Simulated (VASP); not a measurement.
# TiGa3 (I4/mmm) in VASP: a series of runs, part 2 of 2

VASP 6.6.1.

## 3. Electric field gradients, PBEsol (15.99 Å³/atom)

Input file INCAR:

```
PREC = Accurate ; ENCUT = 520
EDIFF = 1E-8 ; ISMEAR = -1
SIGMA = 0.05 ; LREAL = False
LASPH = True ; NELM = 100
ALGO = Normal ; ISIF = 2
LWAVE = False ; LCHARG = False
GGA = PS ; LEFG = True
NBANDS = 34
```

Input file KPOINTS:

```
Automatic mesh
0
Gamma
  14 14 14
```

Input file POSCAR:

```
TiGa3
1.0
   -1.9070467233      1.9070467233      4.3959213726
    1.9070467233     -1.9070467233      4.3959213726
    1.9070467233      1.9070467233     -4.3959213726
Ti Ga
1 3
Direct
    0.0000000000      0.0000000000      0.0000000000
    0.5000000000      0.5000000000      0.0000000000
    0.7500000000      0.2500000000      0.5000000000
    0.2500000000      0.7500000000      0.5000000000
```

Potentials or basis: VASP PAW PBE potentials, release 64 (Ti_sv, Ga_d).

Launch:

```sh
cat potpaw_PBE.64/Ti_sv/POTCAR potpaw_PBE.64/Ga_d/POTCAR > POTCAR
mpirun -np 1 vasp_std > vasp.out
```

OUTCAR:

```text
PREC = Accurate
   ENCUT = 520
   EDIFF = 1E-8
   ISMEAR = -1
   LREAL = False
   LASPH = True
   NELM = 100
   ISIF = 2
   GGA = PS

 ion  position               nearest neighbor table
   1  0.000  0.000  0.000-   2 2.70   2 2.70   2 2.70   2 2.70   4 2.91   3 2.91   4 2.91   4 2.91
                             3 2.91   3 2.91   4 2.91   3 2.91
   2  0.500  0.500  0.000-   1 2.70   1 2.70   1 2.70   1 2.70   4 2.91   3 2.91   4 2.91   3 2.91
                             4 2.91   4 2.91   3 2.91   3 2.91
   3  0.750  0.250  0.500-   4 2.70   4 2.70   4 2.70   4 2.70   2 2.91   1 2.91   2 2.91   1 2.91
                             2 2.91   2 2.91   1 2.91   1 2.91
   4  0.250  0.750  0.500-   3 2.70   3 2.70   3 2.70   3 2.70   2 2.91   1 2.91   2 2.91   2 2.91
                             1 2.91   1 2.91   2 2.91   1 2.91

  LATTYP: Found a body centered tetragonal cell.
 ALAT       =     3.8140934466
 C/A-ratio  =     2.3050936922

  Lattice vectors:

 A1 = (  -1.9070467233,   1.9070467233,   4.3959213726)
 A2 = (   1.9070467233,  -1.9070467233,   4.3959213726)
 A3 = (   1.9070467233,   1.9070467233,  -4.3959213726)

Analysis of symmetry for initial positions (statically):
=====================================================================
 Subroutine PRICEL returns:
 Original cell was already a primitive cell.

 Routine SETGRP: Setting up the symmetry group for a
 body centered tetragonal supercell.

 Subroutine GETGRP returns: Found 16 space group operations
 (whereof 16 operations were pure point group operations)
 out of a pool of 16 trial point group operations.

The static configuration has the point symmetry D_4h.

Analysis of symmetry for dynamics (positions and initial velocities):
=====================================================================
 Subroutine PRICEL returns:
 Original cell was already a primitive cell.

 Routine SETGRP: Setting up the symmetry group for a
 body centered tetragonal supercell.

 Subroutine GETGRP returns: Found 16 space group operations
 (whereof 16 operations were pure point group operations)
 out of a pool of 16 trial point group operations.

The dynamic configuration has the point symmetry D_4h.

 Subroutine INISYM returns: Found 16 space group operations
 (whereof 16 operations are pure point group operations),
 and found     1 'primitive' translations

----------------------------------------------------------------------------------------

                                     Primitive cell

  volume of cell :      63.9488

  direct lattice vectors                    reciprocal lattice vectors
    -1.907046723  1.907046723  4.395921373     0.000000000  0.262185501  0.113741798
     1.907046723 -1.907046723  4.395921373     0.262185501  0.000000000  0.113741798
     1.907046723  1.907046723 -4.395921373     0.262185501  0.262185501  0.000000000

  length of vectors
     5.157303474  5.157303474  5.157303474     0.285794390  0.285794390  0.370786291

  position of ions in fractional coordinates (direct lattice)
     0.000000000  0.000000000  0.000000000
     0.500000000  0.500000000  0.000000000
     0.750000000  0.250000000  0.500000000
     0.250000000  0.750000000  0.500000000

[... 90 lines left out ...]
   NUPDOWN=      -1.0000    fix difference up-down
   EMIN   =  10.00;   EMAX   =-10.00  energy-range for DOS
   EFERMI =   0.00;   METHOD = LEGACY
   ISMEAR =    -1;   SIGMA  =   0.05  broadening in eV -4-tet -1-fermi 0-gaus
   EFERMI_NEDOS =   21; number of points for ismear=-14 and -15
   IALGO  =     38    algorithm
   IMIX   =      4    mixing-type and parameters
     AMIX     =   0.40;   BMIX     =  1.00
     AMIX_MAG =   1.60;   BMIX_MAG =  1.00
  volume/ion in A,a.u.               =      15.99       107.89
  Fermi-wavevector in a.u.,A,eV,Ry     =   1.518171  2.868927 31.359296  2.304843
  Thomas-Fermi vector in A             =   2.627328
   LORBIT       =      0    0 simple, 1 ext, 2 COOP (PROOUT), +10 PAW based schemes
   GGA     = PS    functional components
   LHFCALC =     F    Hartree Fock is set to
   AEXX    =    0.0000 exact exchange contribution
   IVDW    =     0    specifies the selected vdW correction
   LEPSILON=     F    determine dielectric tensor
   LRPA    =     F    only Hartree local field effects (RPA)
 non-spin polarized calculation
  energy-cutoff  :      520.00
  volume of cell :       63.95
 maximum number of plane-waves:      1738
   NGX = 19   NGY = 19   NGZ = 19

 number of electron      50.9999984 magnetization

 Free energy of the ion-electron system (eV)
  ---------------------------------------------------
  ext. energy  EPLUGINS =         0.00000000
  ---------------------------------------------------
  free energy    TOTEN  =       -20.08651541 eV

  energy without entropy =      -20.07422631  energy(sigma->0) =      -20.08037086

 E-fermi :   7.3375     XC(G=0): -12.0234

 val. band max:        7.3252401907   @ k =  -0.3571  -0.4286   0.3571
 cond. band min:       7.3416619799   @ k =  -0.3571  -0.3571   0.0714
 fundamental gap:      0.0164217892
 Fermi energy:         7.3375005338

 k-point     1 :       0.0000    0.0000    0.0000
  band No.  band energies     occupation
      1     -49.2563      2.00000
      2     -25.6636      2.00000
      3     -25.6636      2.00000
      4     -25.5841      2.00000
      5      -7.6335      2.00000
      6      -7.5105      2.00000
[... 877 lines left out ...]
     33      12.9344      0.00000
     34      14.2461      0.00000

 [... further k-points ...]
[... 5 lines left out ...]
  --------------------------------------------------------------------------------------
  -------------------------------------------------------------------------------------
  Total       -2.1260374     -2.1260374     -1.6084356      0.0000000      0.0000000      0.0000000
  in kB      -53.2658548    -53.2658548    -40.2978332      0.0000000      0.0000000      0.0000000
  external PRESSURE =     -48.9431809 kB  Pullay stress =       0.0000000 kB

 VOLUME and BASIS-vectors are now :
 -----------------------------------------------------------------------------
  energy-cutoff  :      520.00
  volume of cell :       63.95
      direct lattice vectors                 reciprocal lattice vectors
    -1.907046723  1.907046723  4.395921373     0.000000000  0.262185501  0.113741798
     1.907046723 -1.907046723  4.395921373     0.262185501  0.000000000  0.113741798
     1.907046723  1.907046723 -4.395921373     0.262185501  0.262185501  0.000000000

 POSITION                                       TOTAL-FORCE (eV/Angst)
 -----------------------------------------------------------------------------------
      0.00000      0.00000      0.00000         0.000000      0.000000     -0.000000
      0.00000      0.00000      4.39592         0.000000      0.000000     -0.000000
     -0.00000      1.90705      2.19796        -0.000000      0.000000      0.000000
      1.90705     -0.00000      2.19796         0.000000     -0.000000     -0.000000
 -----------------------------------------------------------------------------------
    total drift:                               -0.000000     -0.000000      0.000000

  FREE ENERGIE OF THE ION-ELECTRON SYSTEM (eV)
  ---------------------------------------------------
  free  energy   TOTEN  =       -20.0865154127 eV

  energy  without entropy=      -20.0742263146  energy(sigma->0) =      -20.08037086

 Electric field gradients (V/A^2)
---------------------------------------------------------------------
 ion       V_xx      V_yy      V_zz      V_xy      V_xz      V_yz
---------------------------------------------------------------------
   1       6.680     6.680   -13.360    -0.002    -0.001    -0.001
   2     -45.421   -45.421    90.843    -0.002    -0.000    -0.000
   3      11.447    11.447   -22.893    -0.002    -0.000    -0.000
   4      11.447    11.447   -22.893    -0.002    -0.000    -0.000
---------------------------------------------------------------------

 Electric field gradients after diagonalization (V/A^2)
 (convention: |V_zz| > |V_xx| > |V_yy|)
----------------------------------------------------------------------
 ion       V_xx      V_yy      V_zz     asymmetry (V_yy - V_xx)/ V_zz
----------------------------------------------------------------------
   1       6.681     6.678   -13.360       0.000
   2     -45.424   -45.419    90.843       0.000
   3      11.449    11.444   -22.893       0.000
   4      11.449    11.444   -22.893       0.000
----------------------------------------------------------------------

           NMR quadrupolar parameters

 Cq : quadrupolar parameter    Cq=e*Q*V_zz/h
 eta: asymmetry parameters     (V_yy - V_xx)/ V_zz
 Q  : nuclear electric quadrupole moment in mb (millibarn)
----------------------------------------------------------------------
 ion       Cq(MHz)       eta       Q (mb)
----------------------------------------------------------------------
   1      -0.032       0.000       1.000
   2       0.220       0.000       1.000
   3      -0.055       0.000       1.000
   4      -0.055       0.000       1.000
----------------------------------------------------------------------
```

OSZICAR:

```text
N       E                     dE             d eps       ncg     rms          rms(c)
DAV:   1     0.411027540195E+03    0.41103E+03   -0.24005E+04 17470   0.274E+03
DAV:   2     0.320790833657E+02   -0.37895E+03   -0.36824E+03 16920   0.559E+02
DAV:   3    -0.193366908835E+02   -0.51416E+02   -0.50526E+02 20150   0.167E+02
DAV:   4    -0.221139578075E+02   -0.27773E+01   -0.27435E+01 24566   0.363E+01
DAV:   5    -0.221930329495E+02   -0.79075E-01   -0.78998E-01 22420   0.524E+00    0.107E+01
DAV:   6    -0.208781337399E+02    0.13149E+01   -0.16088E+01 18886   0.220E+01    0.626E+00
DAV:   7    -0.201838236211E+02    0.69431E+00   -0.64665E+00 19052   0.162E+01    0.285E+00
DAV:   8    -0.201025194007E+02    0.81304E-01   -0.81077E-01 17674   0.796E+00    0.983E-01
DAV:   9    -0.200859604509E+02    0.16559E-01   -0.12749E-01 21220   0.602E+00    0.222E-01
DAV:  10    -0.200866522674E+02   -0.69182E-03   -0.10069E-02 21058   0.113E+00    0.135E-01
DAV:  11    -0.200865152412E+02    0.13703E-03   -0.27455E-03 21930   0.393E-01    0.693E-02
DAV:  12    -0.200865055999E+02    0.96412E-05   -0.31897E-04 23908   0.447E-01    0.236E-02
DAV:  13    -0.200865131684E+02   -0.75685E-05   -0.71995E-05 28472   0.195E-01    0.539E-03
DAV:  14    -0.200865155760E+02   -0.24076E-05   -0.35970E-05 22892   0.150E-01    0.569E-03
DAV:  15    -0.200865152082E+02    0.36782E-06   -0.54394E-06 19596   0.763E-02    0.161E-03
DAV:  16    -0.200865154135E+02   -0.20531E-06   -0.20972E-06 21062   0.161E-02    0.114E-03
DAV:  17    -0.200865154190E+02   -0.54351E-08   -0.81302E-07 19208   0.251E-02    0.270E-04
DAV:  18    -0.200865154127E+02    0.62973E-08   -0.66946E-08 15864   0.979E-03
   1 F= -.20086515E+02 E0= -.20080371E+02  d E =-.122891E-01
```

stdout:

```text
POSCAR found type information on POSCAR TiGa
 POSCAR found :  2 types and       4 ions
 scaLAPACK will be used
 -----------------------------------------------------------------------------
|                                                                             |
|                                                                             |
|     You enforced a specific xc type in the INCAR file but a different       |
|     I HOPE YOU KNOW WHAT YOU ARE DOING!                                     |
|                                                                             |
 -----------------------------------------------------------------------------

 LDA part: xc-table for (Slater+PW92), standard interpolation
 POSCAR, INCAR and KPOINTS ok, starting setup
 FFT: planning ... GRIDC
 FFT: planning ... GRID_SOFT
 FFT: planning ... GRID
 WAVECAR not read
 entering main loop
ion   1

ion   2

ion   3

ion   4
```

It took 19 min on 1 thread of Intel Xeon 8481C, shared host; peak memory 0.57 GiB.

What came out:

* Free energy: -20.0865 eV
* Pressure: -4.9 GPa
* Band gap on the k mesh: zero (an odd number of electrons rules out a gap without spin polarisation)
* Largest electric field gradient by atom: Ti -13.4; Ga +90.8, -22.9 (each value once) V/Å²

Electric field gradients, principal values (V/Å²):
| atom | least | middle | greatest (by size) |
| --- | --- | --- | --- |
| 1 Ti | 6.678 | 6.681 | -13.360 |
| 2 Ga | -45.419 | -45.424 | 90.843 |
| 3 Ga | 11.444 | 11.449 | -22.893 |
| 4 Ga | 11.444 | 11.449 | -22.893 |

Caveat: the cell stands under tension; without QUAD_EFG the Cq values of the log hold for a quadrupole moment of 1 mb, not for the nuclei; the PAW data sets were made with another functional, which shifts forces and pressure a little.

## 4. Electric field gradients, PBEsol (15.99 Å³/atom)

Input file INCAR:

```
SYSTEM = TiGa3
PREC = Accurate
ENCUT = 520
EDIFF = 1E-8
ISMEAR = -1
SIGMA = 0.05
LREAL = .False.
LASPH = .True.
NELM = 60
ALGO = Normal
ISIF = 2
LWAVE = .False.
LCHARG = .False.
GGA = PS
LEFG = .True.
NBANDS = 34
```

Input file KPOINTS:

```
regular mesh
0
Gamma
  14 14 14
  0 0 0
```

POSCAR is that of step 3.

Potentials or basis: VASP PAW PBE potentials, release 64 (Ti_sv, Ga_d).

Launch:

```sh
cat potpaw_PBE.64/Ti_sv/POTCAR potpaw_PBE.64/Ga_d/POTCAR > POTCAR
mpirun -np 1 vasp_std > vasp.out
```

OUTCAR:

```text
SYSTEM = TiGa3
   PREC = Accurate
   ENCUT = 520
   EDIFF = 1E-8
   ISMEAR = -1
   LREAL = .False.
   LASPH = .True.
   NELM = 60
   ISIF = 2
   GGA = PS

 ion  position               nearest neighbor table
   1  0.000  0.000  0.000-   2 2.70   2 2.70   2 2.70   2 2.70   4 2.91   3 2.91   4 2.91   4 2.91
                             3 2.91   3 2.91   4 2.91   3 2.91
   2  0.500  0.500  0.000-   1 2.70   1 2.70   1 2.70   1 2.70   4 2.91   3 2.91   4 2.91   3 2.91
                             4 2.91   4 2.91   3 2.91   3 2.91
   3  0.750  0.250  0.500-   4 2.70   4 2.70   4 2.70   4 2.70   2 2.91   1 2.91   2 2.91   1 2.91
                             2 2.91   2 2.91   1 2.91   1 2.91
   4  0.250  0.750  0.500-   3 2.70   3 2.70   3 2.70   3 2.70   2 2.91   1 2.91   2 2.91   2 2.91
                             1 2.91   1 2.91   2 2.91   1 2.91

  LATTYP: Found a body centered tetragonal cell.
 ALAT       =     3.8140934466
 C/A-ratio  =     2.3050936922

  Lattice vectors:

 A1 = (  -1.9070467233,   1.9070467233,   4.3959213726)
 A2 = (   1.9070467233,  -1.9070467233,   4.3959213726)
 A3 = (   1.9070467233,   1.9070467233,  -4.3959213726)

Analysis of symmetry for initial positions (statically):
=====================================================================
 Subroutine PRICEL returns:
 Original cell was already a primitive cell.

 Routine SETGRP: Setting up the symmetry group for a
 body centered tetragonal supercell.

 Subroutine GETGRP returns: Found 16 space group operations
 (whereof 16 operations were pure point group operations)
 out of a pool of 16 trial point group operations.

The static configuration has the point symmetry D_4h.

[... 176 lines left out ...]
      5      -7.6335      2.00000
      6      -7.5105      2.00000
[... 877 lines left out ...]
     33      12.9344      0.00000
     34      14.2461      0.00000

 [... further k-points ...]
[... 5 lines left out ...]
  --------------------------------------------------------------------------------------
  -------------------------------------------------------------------------------------
  Total       -2.1260374     -2.1260374     -1.6084356      0.0000000      0.0000000      0.0000000
  in kB      -53.2658548    -53.2658548    -40.2978332      0.0000000      0.0000000      0.0000000
  external PRESSURE =     -48.9431809 kB  Pullay stress =       0.0000000 kB

 VOLUME and BASIS-vectors are now :
 -----------------------------------------------------------------------------
  energy-cutoff  :      520.00
  volume of cell :       63.95
      direct lattice vectors                 reciprocal lattice vectors
    -1.907046723  1.907046723  4.395921373     0.000000000  0.262185501  0.113741798
     1.907046723 -1.907046723  4.395921373     0.262185501  0.000000000  0.113741798
     1.907046723  1.907046723 -4.395921373     0.262185501  0.262185501  0.000000000

 POSITION                                       TOTAL-FORCE (eV/Angst)
 -----------------------------------------------------------------------------------
      0.00000      0.00000      0.00000         0.000000      0.000000     -0.000000
      0.00000      0.00000      4.39592         0.000000      0.000000     -0.000000
     -0.00000      1.90705      2.19796        -0.000000      0.000000      0.000000
      1.90705     -0.00000      2.19796         0.000000     -0.000000     -0.000000
 -----------------------------------------------------------------------------------
    total drift:                               -0.000000     -0.000000      0.000000

  FREE ENERGIE OF THE ION-ELECTRON SYSTEM (eV)
  ---------------------------------------------------
  free  energy   TOTEN  =       -20.0865154127 eV

  energy  without entropy=      -20.0742263146  energy(sigma->0) =      -20.08037086

 Electric field gradients (V/A^2)
---------------------------------------------------------------------
 ion       V_xx      V_yy      V_zz      V_xy      V_xz      V_yz
---------------------------------------------------------------------
   1       6.680     6.680   -13.360    -0.002    -0.001    -0.001
   2     -45.421   -45.421    90.843    -0.002    -0.000    -0.000
   3      11.447    11.447   -22.893    -0.002    -0.000    -0.000
   4      11.447    11.447   -22.893    -0.002    -0.000    -0.000
---------------------------------------------------------------------

 Electric field gradients after diagonalization (V/A^2)
 (convention: |V_zz| > |V_xx| > |V_yy|)
----------------------------------------------------------------------
 ion       V_xx      V_yy      V_zz     asymmetry (V_yy - V_xx)/ V_zz
----------------------------------------------------------------------
   1       6.681     6.678   -13.360       0.000
   2     -45.424   -45.419    90.843       0.000
   3      11.449    11.444   -22.893       0.000
   4      11.449    11.444   -22.893       0.000
----------------------------------------------------------------------

           NMR quadrupolar parameters

 Cq : quadrupolar parameter    Cq=e*Q*V_zz/h
 eta: asymmetry parameters     (V_yy - V_xx)/ V_zz
 Q  : nuclear electric quadrupole moment in mb (millibarn)
----------------------------------------------------------------------
 ion       Cq(MHz)       eta       Q (mb)
----------------------------------------------------------------------
   1      -0.032       0.000       1.000
   2       0.220       0.000       1.000
   3      -0.055       0.000       1.000
   4      -0.055       0.000       1.000
----------------------------------------------------------------------
```

Wall time 14 min (1 thread of Intel Xeon 8481C, shared host); peak memory 0.57 GiB.

What came out:

- Free energy: -20.0865 eV
- Pressure: -4.9 GPa
- Band gap on the k mesh: zero (an odd number of electrons rules out a gap without spin polarisation)
- Largest electric field gradient by atom: Ti -13.4; Ga +90.8, -22.9 (each value once) V/Å²

Levels at points of the mesh, in eV from the Fermi level:
```csv
k point,band 23,band 24,band 25,band 26,band 27,band 28,band 29,band 30
"(0.00, 0.00, 0.00)",-1.24,-1.24,-1.15,0.32,1.07,2.06,2.06,2.98
"(0.50, 0.00, 0.00)",-3.77,-1.14,-0.29,0.51,1.57,2.57,2.76,2.93
"(0.50, 0.50, 0.00)",-4.01,-2.94,-2.47,-1.02,1.70,1.88,2.42,2.50
"(0.50, 0.50, 0.50)",-1.15,-1.15,-0.10,0.88,0.88,1.09,2.92,4.14
```

Electric field gradients, principal values (V/Å²):
```
atom    least   middle  greatest (by size)
1 Ti    6.678    6.681             -13.360
2 Ga  -45.419  -45.424              90.843
3 Ga   11.444   11.449             -22.893
4 Ga   11.444   11.449             -22.893
```

Caveat: the cell stands under tension; without QUAD_EFG the Cq values of the log hold for a quadrupole moment of 1 mb, not for the nuclei; the PAW data sets were made with another functional, which shifts forces and pressure a little.
